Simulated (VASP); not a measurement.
# Lattice of TePb (Altaite) across functionals and dispersion corrections, part 2 of 2

How close do the usual functionals, with and without dispersion, come to the cell of TePb (Altaite)? LASPH is on for some levels and off for others; the table marks which. The start is a cell from a database of measured crystal structures.

VASP 6.6.1, plane waves and PAW; the level of theory is named at each step.

So far. Step 2 (Relaxation with PBE): It ends with forces that vanish by symmetry and a pressure of 0.01 GPa. The volume lies +5.3 % from that of the database's start. The conventional cell has a = 6.566 Å.

## (3) Relaxation with LDA

This step: LDA; plane waves and PAW (Te, Pb_d) (VASP 6.6.1).

LDA, the lowest rung, knows the local density alone.

Input file INCAR:

```
SYSTEM = TePb
PREC = Accurate
ENCUT = 520
EDIFF = 1E-06
NELM = 100
ISMEAR = -1
SIGMA = 0.05
LREAL = .FALSE.
ALGO = Normal
GGA = CA
NBANDS = 16
LORBIT = 11
LWAVE = .FALSE.
LCHARG = .FALSE.
KPAR = 2
IBRION = 2
NSW = 60
ISIF = 3
EDIFFG = -0.01
```

Input file POSCAR:

```
TePb
1.0
    0.0000000000      3.2270500000      3.2270500000
    3.2270500000      0.0000000000      3.2270500000
    3.2270500000      3.2270500000      0.0000000000
Te Pb
1 1
Direct
    0.5000000000      0.5000000000      0.5000000000
    0.0000000000      0.0000000000      0.0000000000
```

Input file KPOINTS:

```
Automatic mesh
0
Gamma
7 7 7
0 0 0
```

PAW data sets: Te and Pb_d (PBE family, release 64).

On the command line:

```
$ mpirun -np 2 vasp_std
```

The program printed:

```text
[banner, memory and clock lines left out]
running    2 mpi-ranks, on    1 nodes
 distrk:  each k-point on    1 cores,    2 groups
 distr:  one band on    1 cores,    1 groups

 POSCAR found type information on POSCAR TePb
 POSCAR found :  2 types and       2 ions
|                                                                             |
|               ----> ADVICE to this user running VASP <----                  |
|                                                                             |
|     You enforced a specific xc type in the INCAR file but a different       |
|     [... a line on the potential file left out ...]
|     I HOPE YOU KNOW WHAT YOU ARE DOING!                                     |
|                                                                             |

 LDA part: xc-table for (Slater(with rela. corr.)+CA(PZ))
 , standard interpolation
 POSCAR, INCAR and KPOINTS ok, starting setup
 FFT: planning ... GRIDC
 FFT: planning ... GRID_SOFT
 FFT: planning ... GRID
 WAVECAR not read
 entering main loop
       N       E                     dE             d eps       ncg     rms          rms(c)
DAV:   1     0.144859209379E+03    0.14486E+03   -0.92094E+03   640   0.120E+03
DAV:   2     0.606496597996E+00   -0.14425E+03   -0.14098E+03   688   0.305E+02
DAV:   3    -0.872323979754E+01   -0.93297E+01   -0.93007E+01   848   0.814E+01
DAV:   4    -0.895211882508E+01   -0.22888E+00   -0.22883E+00   840   0.150E+01
DAV:   5    -0.895986096987E+01   -0.77421E-02   -0.77421E-02   888   0.224E+00    0.327E+00
DAV:   6    -0.881518003728E+01    0.14468E+00   -0.34918E-01   960   0.560E+00    0.206E+00
DAV:   7    -0.880781068391E+01    0.73694E-02   -0.75299E-02   800   0.196E+00    0.870E-01
DAV:   8    -0.880736818463E+01    0.44250E-03   -0.70791E-03   832   0.811E-01    0.121E-01
DAV:   9    -0.880729373924E+01    0.74445E-04   -0.99588E-04  1064   0.268E-01    0.307E-02
DAV:  10    -0.880728759857E+01    0.61407E-05   -0.64015E-05   824   0.782E-02    0.242E-02
DAV:  11    -0.880728854431E+01   -0.94574E-06   -0.15511E-05   920   0.413E-02    0.103E-02
DAV:  12    -0.880728856856E+01   -0.24247E-07   -0.56018E-07   456   0.604E-03
   1 F= -.88072886E+01 E0= -.88072859E+01  d E =-.880729E+01
 curvature:   0.00 expect dE= 0.000E+00 dE for cont linesearch  0.000E+00
 trial: gam= 0.00000 g(F)=  0.147E-64 g(S)=  0.262E-01 ort = 0.000E+00 (trialstep = 0.100E+01)
 search vector abs. value=  0.262E-01
 bond charge predicted
       N       E                     dE             d eps       ncg     rms          rms(c)
DAV:   1    -0.917771330016E+01   -0.37042E+00   -0.10457E+01   808   0.504E+01    0.328E+00
DAV:   2    -0.886409729023E+01    0.31362E+00   -0.63120E-01   808   0.140E+01    0.114E+00
DAV:   3    -0.881496627348E+01    0.49131E-01   -0.20095E-01   832   0.695E+00    0.220E-01
DAV:   4    -0.881519697019E+01   -0.23070E-03   -0.35737E-03   680   0.523E-01    0.172E-01
DAV:   5    -0.881528627835E+01   -0.89308E-04   -0.82155E-04   848   0.256E-01    0.418E-02
DAV:   6    -0.881527729674E+01    0.89816E-05   -0.61201E-05   864   0.126E-01    0.101E-02
DAV:   7    -0.881527681412E+01    0.48261E-06   -0.51038E-06   736   0.178E-02
   2 F= -.88152768E+01 E0= -.88152725E+01  d E =-.798825E-02
 trial-energy change:   -0.007988  1 .order   -0.007582   -0.026187    0.011024
 step:   0.7170(harm=  0.7037)  dis= 0.00000  next Energy=    -8.816827 (dE=-0.954E-02)
 bond charge predicted
       N       E                     dE             d eps       ncg     rms          rms(c)
DAV:   1    -0.884541112677E+01   -0.30134E-01   -0.87689E-01   808   0.156E+01    0.911E-01
DAV:   2    -0.882096764676E+01    0.24443E-01   -0.48618E-02   800   0.374E+00    0.327E-01
DAV:   3    -0.881681939126E+01    0.41483E-02   -0.17294E-02   824   0.203E+00    0.655E-02
DAV:   4    -0.881683051674E+01   -0.11125E-04   -0.29705E-04   704   0.169E-01    0.506E-02
DAV:   5    -0.881683123633E+01   -0.71959E-06   -0.69662E-05   872   0.811E-02    0.146E-02
DAV:   6    -0.881682969386E+01    0.15425E-05   -0.64685E-06   776   0.410E-02    0.377E-03
DAV:   7    -0.881682962450E+01    0.69361E-07   -0.33123E-07   392   0.599E-03
   3 F= -.88168296E+01 E0= -.88168259E+01  d E =-.954106E-02
 curvature:  -0.35 expect dE=-0.127E-06 dE for cont linesearch -0.127E-06
 trial: gam=-0.00370 g(F)=  0.123E-60 g(S)=  0.362E-06 ort = 0.973E-04 (trialstep = 0.943E+00)
 search vector abs. value=  0.105E-09
 reached required accuracy - stopping structural energy minimisation
```

It took 11 s on 2 MPI ranks of Intel Xeon 6975P-C (Granite Rapids), shared host; peak memory 0.37 GiB.

From OUTCAR (step 3):

```text
The static configuration has the point symmetry O_h .

 Found     20 irreducible k-points:

   NELECT =      20.0000    total number of electrons

 E-fermi :   6.1148

 k-point     1 :       0.0000    0.0000    0.0000
  band No.  band energies     occupation
    ...
      6      -6.5692      2.00000
      7       0.2048      2.00000
      8       4.3052      2.00000
      9       4.3052      2.00000
     10       4.3052      2.00000
     11       9.8174      0.00000
     12       9.8174      0.00000
     13       9.8174      0.00000
     14      11.5054      0.00000
     15      11.5054      0.00000
    ...

 k-point     2 :       0.1429    0.0000    0.0000
  band No.  band energies     occupation
    ...
      6      -6.3853      2.00000
      7      -0.4127      2.00000
      8       4.3619      2.00000
      9       4.3619      2.00000
     10       4.6539      2.00000
     11       8.8425      0.00000
     12       9.0536      0.00000
     13       9.0536      0.00000
     14      11.2995      0.00000
     15      11.8945      0.00000
    ...

  Total       -0.0022359     -0.0022359     -0.0022359      0.0000000      0.0000000      0.0000000
  in kB       -0.0549978     -0.0549978     -0.0549978      0.0000000      0.0000000      0.0000000
  external PRESSURE =      -0.0549978 kB  Pullay stress =       0.0000000 kB

  energy-cutoff  :      520.00
  volume of cell :       65.14
      direct lattice vectors                 reciprocal lattice vectors
     0.000000000  3.193473214  3.193473214    -0.156569342  0.156569342  0.156569342
     3.193473214 -0.000000000  3.193473214     0.156569342 -0.156569342  0.156569342
     3.193473214  3.193473214  0.000000000     0.156569342  0.156569342 -0.156569342

 POSITION                                       TOTAL-FORCE (eV/Angst)
 -----------------------------------------------------------------------------------
      3.19347      3.19347      3.19347        -0.000000     -0.000000     -0.000000
      0.00000      0.00000      0.00000         0.000000      0.000000      0.000000
 -----------------------------------------------------------------------------------
    total drift:                               -0.000000      0.000000      0.000000

  FREE ENERGIE OF THE ION-ELECTRON SYSTEM (eV)
  ---------------------------------------------------
  free  energy   TOTEN  =        -8.8168296245 eV

  energy  without entropy=       -8.8168221240  energy(sigma->0) =       -8.81682587

 total charge
# of ion       s       p       d       tot
------------------------------------------
    1        1.386   1.992   0.021   3.399
    2        1.443   0.615   9.834  11.892
--------------------------------------------------
tot          2.829   2.607   9.855  15.292

[... 8 parts as in an earlier step ...]

[... 5 further parts left out ...]
```

The PAW data sets were made with PBE, though LDA sets exist; this is a small mismatch.

The steps of the relaxation:

```
step  energy less that of the first step (eV)  largest force (eV/Å)  pressure (GPa)  volume (Å³)
   1                                   0.0000                0.0000           -1.43        67.21
   2                                  -0.0080                0.0000            0.63        64.33
   3                                  -0.0095                0.0000           -0.01        65.14
```

| conventional cell, symmetrised | before | after | change |
| --- | --- | --- | --- |
| a (Å) | 6.454 | 6.387 | -1.0 % |
| b (Å) | 6.454 | 6.387 | -1.0 % |
| c (Å) | 6.454 | 6.387 | -1.0 % |
| volume (Å³/atom) | 33.61 | 32.57 | -3.1 % |

The relaxed structure:

```
Te Pb
1.0
     0.00000    3.19347    3.19347
     3.19347    0.00000    3.19347
     3.19347    3.19347    0.00000
Te Pb
1 1
Direct
  0.50000 0.50000 0.50000
  0.00000 0.00000 0.00000
```

Numbers from this step:

```yaml
free_energy_toten: -8.817 eV
fermi_energy: 6.115 eV
pressure: -0.005500 GPa
gap_on_the_k_mesh: 0.8852 eV
least_direct_gap_on_the_k_mesh: 0.8852 eV
```

It ends at 32.57 Å³/atom, -3.1 % from the start, with -0.01 GPa left. The conventional cell has a = 6.387 Å.

## (4) Relaxation with r2SCAN

This step: r2SCAN; plane waves and PAW (Te, Pb_d) (VASP 6.6.1).

r2SCAN adds the kinetic-energy density, costs more than a GGA and is run with LASPH.

INCAR, as its differences from that of step 3:

```diff
@@ -9,3 +9,4 @@
 ALGO = Normal
-GGA = CA
+METAGGA = R2SCAN
+LASPH = .TRUE.
 NBANDS = 16
```

POSCAR is that of step 3.

KPOINTS is that of step 3.

On the command line:

```
$ mpirun -np 2 vasp_std
```

The program printed:

```text
[banner, memory and clock lines left out]
running    2 mpi-ranks, on    1 nodes
[...]
[... a notice as in an earlier step ...]

 LDA part: xc-table for (None), standard interpolation
 POSCAR, INCAR and KPOINTS ok, starting setup
[...]
entering main loop
       N       E                     dE             d eps       ncg     rms          rms(c)
DAV:   1     0.710555810281E+02    0.71056E+02   -0.94522E+03   640   0.124E+03
DAV:   2    -0.772385561071E+02   -0.14829E+03   -0.14497E+03   688   0.314E+02
DAV:   3    -0.868233212647E+02   -0.95848E+01   -0.95552E+01   832   0.840E+01
DAV:   4    -0.870506807534E+02   -0.22736E+00   -0.22731E+00   800   0.154E+01
[...]
DAV:  11    -0.826931179035E+02   -0.93249E-05   -0.19225E-05   880   0.401E-02    0.825E-02
DAV:  12    -0.826931195312E+02   -0.16277E-05   -0.56867E-05   896   0.956E-02    0.165E-02
DAV:  13    -0.826931186777E+02    0.85350E-06   -0.24439E-06   648   0.229E-02
   1 F= -.82693119E+02 E0= -.82693119E+02  d E =-.826931E+02
[...]
2 F= -.82704047E+02 E0= -.82704047E+02  d E =-.109288E-01
 trial-energy change:   -0.010929  1 .order   -0.011815   -0.037349    0.013719
 step:   0.7099(harm=  0.7314)  dis= 0.00000  next Energy=   -82.706059 (dE=-0.129E-01)
[...]
N       E                     dE             d eps       ncg     rms          rms(c)
DAV:   1    -0.827431254303E+02   -0.39077E-01   -0.12149E+00   808   0.175E+01    0.108E+00
DAV:   2    -0.827110502075E+02    0.32075E-01   -0.66224E-02   800   0.426E+00    0.407E-01
DAV:   3    -0.827058888371E+02    0.51614E-02   -0.22430E-02   824   0.238E+00    0.754E-02
DAV:   4    -0.827059524206E+02   -0.63584E-04   -0.42539E-04   704   0.176E-01    0.513E-02
DAV:   5    -0.827059912151E+02   -0.38795E-04   -0.12146E-04   656   0.547E-02    0.352E-02
DAV:   6    -0.827060003362E+02   -0.91211E-05   -0.15607E-05   912   0.268E-02    0.175E-02
DAV:   7    -0.827060024846E+02   -0.21484E-05   -0.57273E-06   880   0.286E-02    0.266E-03
DAV:   8    -0.827060013135E+02    0.11711E-05   -0.41544E-07   368   0.921E-03    0.149E-03
DAV:   9    -0.827060008261E+02    0.48745E-06   -0.24451E-07   352   0.326E-03
   3 F= -.82706001E+02 E0= -.82706001E+02  d E =-.128821E-01
[...]
reached required accuracy - stopping structural energy minimisation
```

Wall time 53 s (2 MPI ranks); peak memory 0.44 GiB; 1.7 min of CPU time.

OUTCAR, selected parts (step 4):

```text
  Total        0.0048865      0.0048865      0.0048865      0.0000000     -0.0000000      0.0000000
  in kB        0.1122863      0.1122863      0.1122863      0.0000000     -0.0000000      0.0000000
  external PRESSURE =       0.1122863 kB  Pullay stress =       0.0000000 kB

 POSITION                                       TOTAL-FORCE (eV/Angst)
 -----------------------------------------------------------------------------------
      3.26675      3.26675      3.26675        -0.000000      0.000000     -0.000000
     -0.00000      0.00000      0.00000         0.000000     -0.000000      0.000000
 -----------------------------------------------------------------------------------
    total drift:                               -0.000000      0.000000      0.000000

  FREE ENERGIE OF THE ION-ELECTRON SYSTEM (eV)
  ---------------------------------------------------
  free  energy   TOTEN  =       -82.7060008261 eV

  energy  without entropy=      -82.7060006892  energy(sigma->0) =      -82.70600076

[... 2 parts as in an earlier step ...]

[... 2 further parts left out ...]
[key lines of the parts left out:]
E-fermi :   5.6615
```

The PAW data sets were made with PBE, which is usual practice but a small mismatch for other functionals.

Relaxation path:

```
step  energy less that of the first step (eV)  largest force (eV/Å)  pressure (GPa)  volume (Å³)
   1                                   0.0000                0.0000            1.71        67.21
   2                                  -0.0109                0.0000           -0.60        70.77
   3                                  -0.0129                0.0000            0.01        69.72
```

```csv
"conventional cell, symmetrised",before,after,change
a (Å),6.454,6.534,+1.2 %
b (Å),6.454,6.534,+1.2 %
c (Å),6.454,6.534,+1.2 %
volume (Å³/atom),33.61,34.86,+3.7 %
```

Final coordinates:

```xyz
2
Lattice="0.0000 3.2668 3.2668 3.2668 0.0000 3.2668 3.2668 3.2668 0.0000" Properties=species:S:1:pos:R:3 pbc="T T T"
Te    3.2668    3.2668    3.2668
Pb    0.0000    0.0000    0.0000
```

It ends at 34.86 Å³/atom, +3.7 % from the start, with 0.01 GPa left. The conventional cell has a = 6.534 Å.

## (5) Relaxation with PBE + D3(BJ)

This step: PBE with D3(BJ); plane waves and PAW (Te, Pb_d) (VASP 6.6.1).

A dispersion term adds the long-range attraction that semilocal functionals lack. D3 with Becke-Johnson damping keeps a finite attraction at short range.

INCAR, as its differences from that of step 4:

```diff
@@ -9,4 +9,4 @@
 ALGO = Normal
-METAGGA = R2SCAN
-LASPH = .TRUE.
+GGA = PE
+IVDW = 12
 NBANDS = 16
```

POSCAR is that of step 4.

KPOINTS is that of step 4.

On the command line:

```
$ mpirun -np 2 vasp_std
```

The program printed:

```text
[... set-up lines as in an earlier step ...]
 entering main loop
       N       E                     dE             d eps       ncg     rms          rms(c)
[... 12 cycles as in an earlier step ...]
   1 F= -.83069293E+01 E0= -.83069280E+01  d E =-.830693E+01
[...]
N       E                     dE             d eps       ncg     rms          rms(c)
DAV:   1    -0.751533192048E+01   -0.16139E-01   -0.30178E-01   808   0.892E+00    0.527E-01
DAV:   2    -0.750710981210E+01    0.82221E-02   -0.15802E-02   808   0.209E+00    0.196E-01
DAV:   3    -0.750562564420E+01    0.14842E-02   -0.60832E-03   824   0.118E+00    0.403E-02
DAV:   4    -0.750562706551E+01   -0.14213E-05   -0.10461E-04   728   0.999E-02    0.299E-02
DAV:   5    -0.750562202776E+01    0.50378E-05   -0.25416E-05   800   0.461E-02    0.867E-03
DAV:   6    -0.750562140962E+01    0.61813E-06   -0.20231E-06   568   0.219E-02
   2 F= -.83072110E+01 E0= -.83072098E+01  d E =-.281645E-03
 trial-energy change:   -0.000282  1 .order   -0.000264   -0.000751    0.000224
 step:   0.7887(harm=  0.7703)  dis= 0.00000  next Energy=    -8.307234 (dE=-0.305E-03)
[...]
N       E                     dE             d eps       ncg     rms          rms(c)
DAV:   1    -0.750478562798E+01    0.83640E-03   -0.13353E-02   808   0.186E+00    0.112E-01
DAV:   2    -0.750441345251E+01    0.37218E-03   -0.71041E-04   808   0.446E-01    0.413E-02
DAV:   3    -0.750434894236E+01    0.64510E-04   -0.26898E-04   824   0.249E-01    0.844E-03
DAV:   4    -0.750435048605E+01   -0.15437E-05   -0.46177E-06   696   0.207E-02    0.627E-03
DAV:   5    -0.750435224566E+01   -0.17596E-05   -0.87973E-07   432   0.968E-03    0.113E-03
DAV:   6    -0.750435235621E+01   -0.11055E-06   -0.34424E-07   344   0.100E-02
   3 F= -.83072362E+01 E0= -.83072350E+01  d E =-.306897E-03
[...]
reached required accuracy - stopping structural energy minimisation
```

Run time: 11 s. Hardware: 2 MPI ranks; peak memory 0.43 GiB.

Parts of OUTCAR (step 5):

```text
 Edisp (eV)   -0.80159

 Edisp (eV)   -0.80288

  Total      -0.00030    -0.00030    -0.00030     0.00000     0.00000     0.00000
  in kB      -0.00723    -0.00723    -0.00723     0.00000     0.00000     0.00000
  external pressure =       -0.01 kB  Pullay stress =        0.00 kB

 POSITION                                       TOTAL-FORCE (eV/Angst)
 -----------------------------------------------------------------------------------
      3.23331      3.23331      3.23331         0.000000      0.000000     -0.000000
      0.00000      0.00000      0.00000        -0.000000      0.000000      0.000000
 -----------------------------------------------------------------------------------
    total drift:                               -0.000000      0.000000      0.000000

  FREE ENERGIE OF THE ION-ELECTRON SYSTEM (eV)
  ---------------------------------------------------
  free  energy   TOTEN  =        -8.3072362019 eV

  energy  without entropy=       -8.3072337906  energy(sigma->0) =       -8.30723500

[... 2 parts as in an earlier step ...]

[... 2 further parts left out ...]
[key lines of the parts left out:]
E-fermi :   6.0068
```

Relaxation path:

```
step  energy less that of the first step (eV)  largest force (eV/Å)  pressure (GPa)  volume (Å³)
   1                                   0.0000                0.0000            0.24        67.21
   2                                  -0.0003                0.0000           -0.07        67.71
   3                                  -0.0003                0.0000            0.00        67.60
```

```csv
"conventional cell, symmetrised",before,after,change
a (Å),6.454,6.467,+0.2 %
b (Å),6.454,6.467,+0.2 %
c (Å),6.454,6.467,+0.2 %
volume (Å³/atom),33.61,33.80,+0.6 %
```

Final coordinates:

```
Te Pb
1.0
     0.00000    3.23331    3.23331
     3.23331    0.00000    3.23331
     3.23331    3.23331    0.00000
Te Pb
1 1
Cartesian
  3.2333 3.2333 3.2333
  0.0000 0.0000 0.0000
```

It ends at 33.80 Å³/atom, +0.6 % from the start, with 0.00 GPa left. The conventional cell has a = 6.467 Å. Against plain PBE, the dispersion term moves a by -1.5 %.

## (6) The cells as a table

This step: relaxed cells at several levels; plane waves and PAW (VASP 6.6.1).

No new run; the numbers come from the runs before.

Lengths are those of the conventional cell; cost is the wall time of each run, as given at its step, times its ranks, without the set-up around it; LASPH differs between rows, which moves results and costs too. Results by level, by row:

| level | volume (Å³/atom) | change from the start (%) | a (Å) | cost (core minutes) | LASPH |
| --- | --- | --- | --- | --- | --- |
| PBE | 35.39 | 5.3 | 6.566 | 0.387 | off |
| LDA | 32.57 | -3.1 | 6.387 | 0.36 | off |
| r2SCAN | 34.86 | 3.7 | 6.534 | 1.77 | on |
| PBE + D3(BJ) | 33.8 | 0.6 | 6.467 | 0.373 | off |

## (7) What came out

```json
{
 "volume, PBE": "35.39 Å³/atom",
 "volume, LDA": "32.57 Å³/atom",
 "volume, r2SCAN": "34.86 Å³/atom",
 "volume, PBE + D3(BJ)": "33.80 Å³/atom"
}
```

In words: For TePb (Altaite) the levels give volumes between 32.57 Å³/atom (LDA) and 35.39 Å³/atom (PBE), a spread of 8.7 %, while the cost of the finished runs spans a factor of 4.9. Within 1 % of experiment on every length: LDA and PBE + D3(BJ). The nearest, PBE + D3(BJ), is among the cheap ones. Thermal and zero-point expansion, often some tenths of a per cent in length, bear on this order: with the measured lengths lowered by an assumed 0.4 % the nearest becomes LDA. The costs hold the number of ionic steps as well as the price of the functional. Adding D3(BJ) to PBE changes the volume by -4.5 % (a by -1.5 %). Within 0.02 Å all end in space group Fm-3m; the runs can't lower the symmetry of the start. Spin-orbit coupling is left out. LASPH is on for some levels and off for others, so differences between them are not the functional's alone. Each is a single relaxation on the plane waves of the start cell, so larger changes of volume carry a basis-set error that was not tested here.

Computed beside measured:

| quantity | measured | PBE | LDA | r2SCAN | PBE + D3(BJ) |
| --- | --- | --- | --- | --- | --- |
| lattice constant a (Å) | 6.4397 | 6.566 (+2.0 %) | 6.387 (-0.8 %) | 6.534 (+1.5 %) | 6.467 (+0.4 %) |

Measured values from arxiv:1709.02863 (2017).

Verdict: For the lattice constant a, of the levels listed nearest comes PBE + D3(BJ) (+0.4 %, good agreement) and farthest PBE (+2.0 %, a clear miss). The grades are ours: good and fair within 0.7 and 1.5 % for the lattice constant a. Zero-point motion and thermal expansion (measured at up to 125 K) are not in the computed lattice constants.

[Lines on the potential files, build, host, timing and source positions are cut from VASP's logs without a mark.]

[Logs are printed without paths, hosts, clocks, repeated set-up lines and the standing remarks that a program may print on its own settings, such as how far it seeks lower states.]

[Hosts, paths, dates, database ids (printed as entryN), source tags and the programs' standing remarks are cut or masked in the printed files.]

[A measured line is paired with the nearest computed mode of its activity, which favours agreement.]

[In band tables of VASP the shares of atoms and orbitals are scaled to a sum of 1 inside the atoms' spheres.]
